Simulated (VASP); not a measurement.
**CaFe2As2: input slips in a magnetic run and what they do**

Some runs on the magnet CaFe2As2 get a fault in the input on purpose. Which of them show, and how? The starting structure is a computed structure from the Materials Project. The reference starts from antiferromagnetic moments, in one pattern that fits into this cell.

Calculated with VASP 6.6.1; Kohn-Sham DFT with plane waves and PAW; PBEsol.

**1. Starting point**

It takes space group Fmmm (No. 69, orthorhombic). Conventional cell: a = 5.488 Å, b = 5.495 Å, c = 11.802 Å, α = 90.00°, β = 90.00°, γ = 90.00°. As has 4 Fe at 2.45 Å and 1 As at 2.92 Å and 4 Ca at 3.11 Å nearest. Nearest to Fe lie 4 As at 2.45 Å. Ca has 8 As at 3.11 Å nearest. Farther neighbours are not listed.

As a file:

```xyz
5
Lattice="0.0000 2.7476 5.9012 2.7440 0.0000 5.9012 2.7440 2.7476 0.0000" Properties=species:S:1:pos:R:3 pbc="T T T"
As    2.7440    2.7476    1.4607
As    2.7440    2.7476   10.3417
Fe    4.1160    4.1214    8.8518
Fe    1.3720    1.3738    2.9506
Ca    2.7440    2.7476    5.9012
```

**2. Reference run**

The input, INCAR:

```
SYSTEM = CaFe2As2
PREC = Accurate
ENCUT = 400
EDIFF = 1E-06
NELM = 150
ISMEAR = 1
SIGMA = 0.15
LREAL = .FALSE.
ALGO = Normal
GGA = PS
NBANDS = 26
ISPIN = 2
MAGMOM = 0 0 3 -3 0
LMAXMIX = 4
LORBIT = 11
LWAVE = .FALSE.
LCHARG = .FALSE.
KPAR = 4
```

The input, POSCAR:

```
CaFe2As2
1.0
    0.0000000000      2.7476037344      5.9011939204
    2.7440008356      0.0000000000      5.9011939204
    2.7440008356      2.7476037344      0.0000000000
As Fe Ca
2 2 1
Direct
    0.1237645000      0.1237645000      0.8762355000
    0.8762355000      0.8762355000      0.1237645000
    0.7500000000      0.7500000000      0.7500000000
    0.2500000000      0.2500000000      0.2500000000
    0.5000000000      0.5000000000      0.5000000000
```

The input, KPOINTS:

```
Automatic mesh
0
Gamma
8 8 8
0 0 0
```

Potentials, in the order of the species: As, Fe and Ca_sv (PBE family, release 64).

Started as:

```bash
mpirun -np 4 vasp_std
```

The log of the run:

```text
[banner, memory and clock lines left out]
running    4 mpi-ranks, on    1 nodes
 distrk:  each k-point on    1 cores,    4 groups
 distr:  one band on    1 cores,    1 groups

 POSCAR found type information on POSCAR AsFeCa
 POSCAR found :  3 types and       5 ions
|                                                                             |
|               ----> ADVICE to this user running VASP <----                  |
|                                                                             |
|     You enforced a specific xc type in the INCAR file but a different       |
|     [... a line on the potential file left out ...]
|     I HOPE YOU KNOW WHAT YOU ARE DOING!                                     |
|                                                                             |

 LDA part: xc-table for (Slater+PW92), standard interpolation
 POSCAR, INCAR and KPOINTS ok, starting setup
 FFT: planning ... GRIDC
 FFT: planning ... GRID_SOFT
 FFT: planning ... GRID
 WAVECAR not read
 entering main loop
       N       E                     dE             d eps       ncg     rms          rms(c)
DAV:   1     0.247309370861E+03    0.24731E+03   -0.13548E+04  9880   0.115E+03
DAV:   2    -0.165229197488E+02   -0.26383E+03   -0.25474E+03  9884   0.329E+02
DAV:   3    -0.355232129351E+02   -0.19000E+02   -0.18370E+02 16176   0.888E+01
DAV:   4    -0.364348407319E+02   -0.91163E+00   -0.90067E+00 14784   0.176E+01
DAV:   5    -0.364905549260E+02   -0.55714E-01   -0.55641E-01 16968   0.352E+00    0.203E+01
DAV:   6    -0.524412879206E+02   -0.15951E+02   -0.13513E+02 14360   0.134E+02    0.523E+01
DAV:   7    -0.323896883007E+02    0.20052E+02   -0.56297E+01 13248   0.982E+01    0.543E+00
DAV:   8    -0.325129388118E+02   -0.12325E+00   -0.63455E+00 15622   0.152E+01    0.265E+00
DAV:   9    -0.324130355044E+02    0.99903E-01   -0.63641E-01 16596   0.703E+00    0.118E+00
DAV:  10    -0.324177021498E+02   -0.46666E-02   -0.62506E-02 13630   0.166E+00    0.477E-01
DAV:  11    -0.324184074700E+02   -0.70532E-03   -0.94440E-03 16326   0.890E-01    0.574E-01
DAV:  12    -0.324174889957E+02    0.91847E-03   -0.43674E-03 15968   0.843E-01    0.102E-01
DAV:  13    -0.324175145869E+02   -0.25591E-04   -0.11381E-03 12614   0.222E-01    0.578E-02
DAV:  14    -0.324175048230E+02    0.97639E-05   -0.79727E-05 15904   0.675E-02    0.283E-02
DAV:  15    -0.324175052316E+02   -0.40860E-06   -0.26528E-05 16240   0.472E-02    0.988E-03
DAV:  16    -0.324175054285E+02   -0.19689E-06   -0.49769E-06 12526   0.192E-02
   1 F= -.32417505E+02 E0= -.32414370E+02  d E =-.940666E-02  mag=    -0.0000
```

It took 2.8 min on 4 MPI ranks of AMD EPYC 7R43, shared host; peak memory 1.6 GiB; 11 min of CPU time.

The logs omit lines about the potential files and the build; timing stands in the text.

Parts of OUTCAR (step 2):

```text
ion  position               nearest neighbor table
   1  0.124  0.124  0.876-   4 2.45   4 2.45   3 2.45   3 2.45
   2  0.876  0.876  0.124-   3 2.45   3 2.45   4 2.45   4 2.45
   3  0.750  0.750  0.750-   2 2.45   2 2.45   1 2.45   1 2.45   4 2.74   4 2.74   4 2.75   4 2.75

  LATTYP: Found a face centered orthorhombic cell.
 ALAT       =     5.4880016712
 B/A-ratio  =     1.0013130094
 C/A-ratio  =     2.1505802199

 Subroutine GETGRP returns: Found  8 space group operations
 (whereof  8 operations were pure point group operations)

The static configuration has the point symmetry D_2h.

 Found     95 irreducible k-points:

   k-points           NKPTS =     95   k-points in BZ     NKDIM =     95   number of bands    NBANDS=     26

   dimension x,y,z NGX =    42 NGY =   42 NGZ =   28
   dimension x,y,z NGXF=    84 NGYF=   84 NGZF=   56

   ENCUT  =  400.0 eV  29.40 Ry    5.42 a.u.  10.62 10.61  6.33*2*pi/ulx,y,z

   NELECT =      36.0000    total number of electrons

 k-points in reciprocal lattice and weights: Automatic mesh
   0.00000000  0.00000000  0.00000000       0.002
   0.12500000 -0.00000000  0.00000000       0.016
   0.25000000 -0.00000000  0.00000000       0.016
   0.37500000 -0.00000000 -0.00000000       0.016
   0.50000000 -0.00000000  0.00000000       0.008
   0.12500000  0.12500000  0.00000000       0.004
   0.25000000  0.12500000  0.00000000       0.016
   0.37500000  0.12500000 -0.00000000       0.016
   0.50000000  0.12500000 -0.00000000       0.016
[...]
-0.12500000  0.37500000  0.50000000       0.004
   0.00000000  0.50000000  0.50000000       0.002

 average (electrostatic) potential at core
       1 -49.0849       2 -49.0849       3 -43.6889       4 -43.6889       5 -44.5482

 E-fermi :   5.3516

 spin component 1
 k-point     1 :       0.0000    0.0000    0.0000
  band No.  band energies     occupation
    ...
     14       3.3577      1.00000
     15       4.9578      1.00065
     16       5.0327      1.00521
     17       5.0337      1.00533
     18       5.2458      0.96182
     19       5.9501     -0.00000
     20       6.0574     -0.00000
     21       6.9787     -0.00000
     22       6.9791     -0.00000
     23       7.4527     -0.00000
    ...

 k-point     2 :       0.1250   -0.0000    0.0000
  band No.  band energies     occupation
    ...
     14       3.4129      1.00000
     15       4.5920      1.00000
     16       4.9504      1.00051
     17       4.9960      1.00202
     18       5.2661      0.90607
     19       5.7911     -0.00014
     20       6.0953     -0.00000
     21       6.7889     -0.00000
     22       6.9955     -0.00000
     23       8.1170     -0.00000
    ...

 k-point     3 :       0.2500   -0.0000    0.0000
  band No.  band energies     occupation
    ...
     14       3.4153      1.00000
     15       4.1571      1.00000
     16       4.7240      1.00000
     17       4.8269      1.00000
     18       5.2724      0.88539
     19       5.5754     -0.02802
     20       6.1322     -0.00000
     21       6.6266     -0.00000
     22       7.4408     -0.00000
     23       7.7676     -0.00000
    ...

 k-point     4 :       0.3750   -0.0000   -0.0000
  band No.  band energies     occupation
    ...
     14       3.5748      1.00000
     15       3.8942      1.00000
     16       4.4250      1.00000
     17       4.5802      1.00000
     18       5.2262      0.99882
     19       5.5916     -0.02307
     20       5.9543     -0.00000
     21       6.8596     -0.00000
     22       6.9830     -0.00000
     23       8.2195     -0.00000
    ...

 k-point     5 :       0.5000   -0.0000    0.0000
  band No.  band energies     occupation
    ...
     14       3.6695      1.00000
     15       3.7498      1.00000
     16       4.2237      1.00000
     17       4.4820      1.00000
     18       5.2086      1.01958
     19       5.7433     -0.00070
     20       5.8622     -0.00001
     21       6.3501     -0.00000
     22       7.3296     -0.00000
     23       8.2197     -0.00000
    ...

 k-point     6 :       0.1250    0.1250    0.0000
  band No.  band energies     occupation
    ...
     14       3.3683      1.00000
     15       4.8533      1.00001
     16       5.0476      1.00732
     17       5.0488      1.00752
     18       5.2386      0.97711
     19       6.0577     -0.00000
     20       6.0864     -0.00000
     21       7.0469     -0.00000
     22       7.0477     -0.00000
     23       7.3648     -0.00000
    ...

  Total       -3.2821967     -3.3612913     -5.3046714     -0.0000000      0.0000000      0.0000000
  in kB      -59.0972087    -60.5213367    -95.5126397     -0.0000000      0.0000000      0.0000000
  external PRESSURE =     -71.7103950 kB  Pullay stress =       0.0000000 kB

  energy-cutoff  :      400.00
  volume of cell :       88.98
      direct lattice vectors                 reciprocal lattice vectors
     0.000000000  2.747603734  5.901193920    -0.182215688  0.181976751  0.084728617
     2.744000836  0.000000000  5.901193920     0.182215688 -0.181976751  0.084728617
     2.744000836  2.747603734  0.000000000     0.182215688  0.181976751 -0.084728617

 POSITION                                       TOTAL-FORCE (eV/Angst)
 -----------------------------------------------------------------------------------
      2.74400      2.74760      1.46072         0.000000     -0.000000      1.901205
      2.74400      2.74760     10.34167         0.000000     -0.000000     -1.901205
      4.11600      4.12141      8.85179        -0.000000     -0.000000      0.000000
      1.37200      1.37380      2.95060         0.000000      0.000000      0.000000
      2.74400      2.74760      5.90119         0.000000     -0.000000      0.000000
 -----------------------------------------------------------------------------------
    total drift:                               -0.000000     -0.000000      0.000000

  FREE ENERGIE OF THE ION-ELECTRON SYSTEM (eV)
  ---------------------------------------------------
  free  energy   TOTEN  =       -32.4175054285 eV

  energy  without entropy=      -32.4080987707  energy(sigma->0) =      -32.41436988

 total charge
# of ion       s       p       d       tot
------------------------------------------
    1        1.218   1.549   0.061   2.828
    2        1.218   1.549   0.061   2.828
    3        0.375   0.435   6.312   7.123
    4        0.375   0.435   6.312   7.123
    5        2.030   5.842   0.268   8.140
--------------------------------------------------
tot          5.217   9.811  13.014  28.041

 magnetization (x)
# of ion       s       p       d       tot
------------------------------------------
    1        0.000   0.000   0.000   0.000
    2        0.000   0.000   0.000   0.000
    3        0.026   0.038   1.963   2.027
    4       -0.026  -0.038  -1.963  -2.027
    5        0.000   0.000   0.000   0.000
--------------------------------------------------
tot          0.000   0.000   0.000   0.000

[... 1 further part left out ...]
```

Another run with the same input but another start ends lower by 18 meV an atom, with moments of up to 2.4 μB and 4.9 μB a cell; so the state that PBEsol gives here isn't the lowest.

The PAW data sets were made with PBE, which is usual practice but a small mismatch for other functionals. At this level the cell is under a tension of 7.2 GPa, so at these settings it is away from equilibrium.

Reference: the moments inside the Fe spheres have a mean size of 2.03 μB, and the cell carries 0.00 μB, with no gap.

**3. Run with too few electronic steps**

A slip made on purpose: too few electronic steps. Against step 2 the input has NELM = 5.

INCAR: that of step 2 with these lines changed.

```diff
@@ -4,3 +4,3 @@
 EDIFF = 1E-06
-NELM = 150
+NELM = 5
 ISMEAR = 1
```

POSCAR is that of step 2.

KPOINTS is that of step 2.

Started as:

```bash
mpirun -np 4 vasp_std
```

The log of the run:

```text
[banner, memory and clock lines left out]
running    4 mpi-ranks, on    1 nodes
[...]
[... a notice as in an earlier step ...]

 LDA part: xc-table for (Slater+PW92), standard interpolation
 POSCAR, INCAR and KPOINTS ok, starting setup
[...]
entering main loop
       N       E                     dE             d eps       ncg     rms          rms(c)
[... 4 cycles as in an earlier step ...]
DAV:   5    -0.364905549260E+02   -0.55714E-01   -0.55641E-01 16968   0.352E+00
|                                                                             |
|           W    W    AA    RRRRR   N    N  II  N    N   GGGG   !!!           |
|           W    W   A  A   R    R  NN   N  II  NN   N  G    G  !!!           |
|           W    W  A    A  R    R  N N  N  II  N N  N  G       !!!           |
|           W WW W  AAAAAA  RRRRR   N  N N  II  N  N N  G  GGG   !            |
|           WW  WW  A    A  R   R   N   NN  II  N   NN  G    G                |
|           W    W  A    A  R    R  N    N  II  N    N   GGGG   !!!           |
|                                                                             |
|     The electronic self-consistency was not achieved in the given           |
|     number of steps (NELM). The forces and other quantities evaluated       |
|     might not be reliable so examine the results carefully. If you find     |
|     spurious results, we suggest increasing NELM, if you were close to      |
|     convergence or switching to a different ALGO or adjusting the           |
|     density mixing parameters otherwise.                                    |
|                                                                             |

   1 F= -.36490555E+02 E0= -.36490653E+02  d E =0.293340E-03  mag=    -0.0000
```

The job ended after 42 s (4 MPI ranks; peak memory 1.5 GiB).

From OUTCAR (step 3):

```text
  Total     -102.1960269   -102.2608912   -131.5488551     -0.0000000      0.0000000      0.0000000
  in kB    -1840.0786029  -1841.2465095  -2368.5875162     -0.0000000      0.0000000      0.0000000
  external PRESSURE =   -2016.6375429 kB  Pullay stress =       0.0000000 kB

 POSITION                                       TOTAL-FORCE (eV/Angst)
 -----------------------------------------------------------------------------------
      2.74400      2.74760      1.46072         0.000000      0.000000     -0.473256
      2.74400      2.74760     10.34167         0.000000      0.000000      0.473256
      4.11600      4.12141      8.85179         0.000000     -0.000000      0.000000
      1.37200      1.37380      2.95060        -0.000000      0.000000     -0.000000
      2.74400      2.74760      5.90119         0.000000      0.000000     -0.000000
 -----------------------------------------------------------------------------------
    total drift:                               -0.000000     -0.000000      0.000000

  FREE ENERGIE OF THE ION-ELECTRON SYSTEM (eV)
  ---------------------------------------------------
  free  energy   TOTEN  =       -36.4905549260 eV

  energy  without entropy=      -36.4908482663  energy(sigma->0) =      -36.49065271

 magnetization (x)
# of ion       s       p       d       tot
------------------------------------------
    1        0.000   0.000   0.000   0.000
    2        0.000   0.000   0.000   0.000
    3        0.040   0.048   2.477   2.565
    4       -0.040  -0.048  -2.477  -2.565
    5        0.000   0.000   0.000   0.000
--------------------------------------------------
tot          0.000   0.000  -0.000  -0.000

[... 2 parts as in an earlier step ...]

[... 1 further part left out ...]
[key lines of the parts left out:]
E-fermi :   6.8951
```

The electronic loop didn't reach EDIFF within its 5 cycles (NELM).

**4. Run with a list of starting moments that is one short**

A slip made on purpose: a list of starting moments that is one short. Against step 2 the input has MAGMOM = 1 1 1 1 (also changed: NELM).

INCAR: that of step 3 with these lines changed.

```diff
@@ -4,3 +4,3 @@
 EDIFF = 1E-06
-NELM = 5
+NELM = 60
 ISMEAR = 1
@@ -12,3 +12,3 @@
 ISPIN = 2
-MAGMOM = 0 0 3 -3 0
+MAGMOM = 1 1 1 1
 LMAXMIX = 4
```

POSCAR is that of step 3.

KPOINTS is that of step 3.

Started as:

```bash
mpirun -np 4 vasp_std
```

The log of the run:

```text
running    4 mpi-ranks, on    1 nodes
[...]
-----------------------------------------------------------------------------
|                                                                             |
|     EEEEEEE  RRRRRR   RRRRRR   OOOOOOO  RRRRRR      ###     ###     ###     |
|     E        R     R  R     R  O     O  R     R     ###     ###     ###     |
|     E        R     R  R     R  O     O  R     R     ###     ###     ###     |
|     EEEEE    RRRRRR   RRRRRR   O     O  RRRRRR       #       #       #      |
|     E        R   R    R   R    O     O  R   R                               |
|     E        R    R   R    R   O     O  R    R      ###     ###     ###     |
|     EEEEEEE  R     R  R     R  OOOOOOO  R     R     ###     ###     ###     |
|                                                                             |
|     ERROR: You have set 4 value(s) for MAGMOM; however for                  |
|     spin-polarized calculations (ISPIN=2), MAGMOM has to be a list of       |
|     NIONS values. NIONS=5 in your calculation.                              |
|                                                                             |
|       ---->  I REFUSE TO CONTINUE WITH THIS SICK JOB ... BYE!!! <----       |
|                                                                             |
 -----------------------------------------------------------------------------

1
1
1
1
```

Elapsed: 3.8 s, on 4 MPI ranks.

VASP stopped with this message: “ERROR: You have set 4 value(s) for MAGMOM; however for spin-polarized calculations (ISPIN=2), MAGMOM has to be a list of NIONS values. NIONS=5 in your calculation”.

**5. Run with starting moments of zero**

A slip made on purpose: starting moments of zero. Against step 2 the input has MAGMOM = 0 0 0 0 0 (also changed: NELM).

INCAR: that of step 4 with these lines changed.

```diff
@@ -12,3 +12,3 @@
 ISPIN = 2
-MAGMOM = 1 1 1 1
+MAGMOM = 0 0 0 0 0
 LMAXMIX = 4
```

POSCAR is that of step 4.

KPOINTS is that of step 4.

Started as:

```bash
mpirun -np 4 vasp_std
```

The log of the run:

```text
[... set-up lines as in an earlier step ...]
 entering main loop
       N       E                     dE             d eps       ncg     rms          rms(c)
DAV:   1     0.246808450145E+03    0.24681E+03   -0.13540E+04  9880   0.115E+03
DAV:   2    -0.164136246413E+02   -0.26322E+03   -0.25364E+03  9888   0.328E+02
DAV:   3    -0.349785493026E+02   -0.18565E+02   -0.17787E+02 16180   0.874E+01
DAV:   4    -0.358837311503E+02   -0.90518E+00   -0.89317E+00 14606   0.175E+01
[...]
DAV:  15    -0.321827605159E+02    0.92561E-05   -0.64835E-06 12588   0.258E-02    0.429E-02
DAV:  16    -0.321827541919E+02    0.63240E-05   -0.15800E-05 15708   0.345E-02    0.112E-02
DAV:  17    -0.321827544116E+02   -0.21975E-06   -0.13112E-06  7068   0.872E-03
   1 F= -.32182754E+02 E0= -.32182362E+02  d E =-.117717E-02  mag=    -0.0001
```

Wall time 2.3 min (4 MPI ranks); peak memory 1.6 GiB; 9.2 min of CPU time.

OUTCAR, selected parts (step 5):

```text
  Total       -6.0607631     -6.1394689     -8.2898877      0.0000000      0.0000000      0.0000000
  in kB     -109.1263605   -110.5434892   -149.2626020      0.0000000      0.0000000      0.0000000
  external PRESSURE =    -122.9774839 kB  Pullay stress =       0.0000000 kB

 POSITION                                       TOTAL-FORCE (eV/Angst)
 -----------------------------------------------------------------------------------
      2.74400      2.74760      1.46072         0.000000      0.000000      2.690561
      2.74400      2.74760     10.34167         0.000000      0.000000     -2.690561
      4.11600      4.12141      8.85179        -0.000000      0.000000      0.000000
      1.37200      1.37380      2.95060        -0.000000     -0.000000      0.000000
      2.74400      2.74760      5.90119         0.000000      0.000000      0.000000
 -----------------------------------------------------------------------------------
    total drift:                               -0.000000     -0.000000      0.000000

  FREE ENERGIE OF THE ION-ELECTRON SYSTEM (eV)
  ---------------------------------------------------
  free  energy   TOTEN  =       -32.1827544116 eV

  energy  without entropy=      -32.1815772405  energy(sigma->0) =      -32.18236202

 magnetization (x)
# of ion       s       p       d       tot
------------------------------------------
    1        0.000  -0.000   0.000   0.000
    2        0.000  -0.000   0.000   0.000
    3        0.000   0.000   0.000   0.000
    4        0.000   0.000   0.000   0.000
    5        0.000   0.000   0.000   0.000
--------------------------------------------------
tot          0.000  -0.000   0.000   0.000

[... 2 parts as in an earlier step ...]

[... 1 further part left out ...]
[key lines of the parts left out:]
E-fermi :   5.1358
```

Starting moments of zero: the moments inside the Fe spheres have a mean size of 0.00 μB, and the cell carries 0.00 μB, with no gap.

(Part 1 of 2 ends here.)

[Lines on the potential files, build, host, timing and source positions are cut from VASP's logs without a mark.]

[Logs are printed without paths, hosts, clocks, repeated set-up lines and the standing remarks that a program may print on its own settings, such as how far it seeks lower states.]

[Hosts, paths, dates, database ids (printed as entryN), source tags and the programs' standing remarks are cut or masked in the printed files.]
